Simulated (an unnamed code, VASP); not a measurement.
## BeH2 (Ibam): VASP beside the unnamed code

One calculation is typed for both programs; each brings its own data sets. How far apart do they land? The cell is taken from a series of runs on this material, whose earlier steps may have relaxed, scaled, displaced or heated it; both programs get it as it stands.

Method: plane waves, with VASP 6.6.1 beside it; PBEsol, in the unnamed code.

### 1. The starting structure

The cell holds 216 atoms: 72 Be and 144 H. Cell: a = 11.980 Å, b = 12.225 Å, c = 12.225 Å, α = 76.1°, β = 70.9°, γ = 70.9°.

### 2. VASP: single point, PBEsol

With cell and atoms fixed, the geometry can't cause a difference; cores, projectors, grids and the points listed under the comparison can.

Lines of VASP's logs that name or quote its potential files are left out.

Input file INCAR:

```
SYSTEM = BeH2
PREC = Accurate
ENCUT = 520
EDIFF = 1E-06
NELM = 120
ISMEAR = -1
SIGMA = 0.01
LREAL = Auto
ALGO = Normal
GGA = PS
NBANDS = 295
LORBIT = 11
LWAVE = .FALSE.
LCHARG = .FALSE.
ISIF = 2
LASPH = .TRUE.
GGA_COMPAT = .FALSE.
EFERMI = MIDGAP
```

Input file POSCAR:

```
BeH2
1.0
   11.9799784523      0.0000000000      0.0000000000
    3.9933261508     -8.7573595481      7.5377721599
    3.9933261508     -8.7573595481     -7.5377721599
Be H
72 144
Direct
    0.1666666667      0.1250000000      0.3750000000
    0.1666666667      0.3750000000      0.1250000000
    0.2622729237      0.4159532497      0.4159532497
    0.1831227433      0.1659532498      0.1659532498
    0.1502105900      0.3340467503      0.3340467503
    0.0710604097      0.0840467502      0.0840467502
    0.1666666667      0.1250000000      0.8750000000
    0.1666666667      0.3750000000      0.6250000000
    0.2622729237      0.4159532497      0.9159532498
    0.1831227433      0.1659532498      0.6659532498
    0.1502105900      0.3340467503      0.8340467502
    0.0710604097      0.0840467502      0.5840467502
    0.1666666667      0.6250000000      0.3750000000
    0.1666666667      0.8750000000      0.1250000000
    0.2622729237      0.9159532498      0.4159532497
    0.1831227433      0.6659532498      0.1659532498
    0.1502105900      0.8340467502      0.3340467503
    0.0710604097      0.5840467502      0.0840467502
    0.1666666667      0.6250000000      0.8750000000
    0.1666666667      0.8750000000      0.6250000000
    0.2622729237      0.9159532498      0.9159532498
    0.1831227433      0.6659532498      0.6659532498
    0.1502105900      0.8340467502      0.8340467502
    0.0710604097      0.5840467502      0.5840467502
    0.5000000000      0.1250000000      0.3750000000
    0.5000000000      0.3750000000      0.1250000000
    0.5956062570      0.4159532497      0.4159532497
    0.5164560767      0.1659532498      0.1659532498
    0.4835439233      0.3340467503      0.3340467503
    0.4043937430      0.0840467502      0.0840467502
[... 180 atom lines left out ...]
    0.6928731046      0.8401354289      0.8401354289
    0.8536129902      0.5901354289      0.5901354289
    0.7232710056      0.6217730165      0.9677776650
    0.9433956611      0.5322223350      0.8782269835
    0.7829714599      0.7822223350      0.6282269835
    0.7829714599      0.6282269835      0.7822223350
```

Input file KPOINTS:

```
Automatic mesh
0
Gamma
1 1 1
0 0 0
```

The projector-augmented-wave data sets are Be and H (PBE family, release 64).

Run with:

```bash
$ export OMP_NUM_THREADS=3
$ mpirun -np 1 vasp_gam
```

Numbers of over 12 decimals in the logs are rounded to 6 here.

The program printed:

```text
[banner, memory and clock lines left out]
running    1 mpi-ranks, on    1 nodes
[...]
Offloading initialized ...    1 GPUs detected
[...]
|                                                                             |
|               ----> ADVICE to this user running VASP <----                  |
|                                                                             |
|     You enforced a specific xc type in the INCAR file but a different       |
|     [... a line on the potential file left out ...]
|     I HOPE YOU KNOW WHAT YOU ARE DOING!                                     |
|                                                                             |

 LDA part: xc-table for (Slater+PW92), standard interpolation
 POSCAR, INCAR and KPOINTS ok, starting setup
[...]
entering main loop
       N       E                     dE             d eps       ncg     rms          rms(c)
DAV:   1     0.979581119923E+03    0.97958E+03   -0.11962E+05   590   0.861E+02
DAV:   2    -0.590723649652E+03   -0.15703E+04   -0.12661E+04   860   0.181E+02
DAV:   3    -0.803009070566E+03   -0.21229E+03   -0.20801E+03   740   0.572E+01
DAV:   4    -0.807433611000E+03   -0.44245E+01   -0.44136E+01   764   0.804E+00
[...]
DAV:  11    -0.769297002831E+03   -0.10728E-03   -0.15869E-04   772   0.168E-02    0.233E-02
DAV:  12    -0.769297028412E+03   -0.25582E-04   -0.36397E-05   644   0.858E-03    0.608E-03
DAV:  13    -0.769297028562E+03   -0.15028E-06   -0.28483E-06   756   0.234E-03
   1 F= -.76929703E+03 E0= -.76929703E+03  d E =0.000000E+00
```

Parts of OUTCAR (step 2):

```text
  FREE ENERGIE OF THE ION-ELECTRON SYSTEM (eV)
  ---------------------------------------------------
  free  energy   TOTEN  =      -769.2970285625 eV

  energy  without entropy=     -769.2970285625  energy(sigma->0) =     -769.29702856
```

The run ends at a pressure of 0.10 GPa, with forces up to 0.030 eV/Å.

[end of part 1 of 2]

[Lines on the potential files, build, host, timing and source positions are cut from VASP's logs without a mark.]

[Logs are printed without paths, hosts, clocks, repeated set-up lines and the standing remarks that a program may print on its own settings, such as how far it seeks lower states.]

[Hosts, paths, dates, database ids (printed as entryN), source tags and the programs' standing remarks are cut or masked in the printed files.]

[VASP runs that did not converge can be left out without a line of their own.]
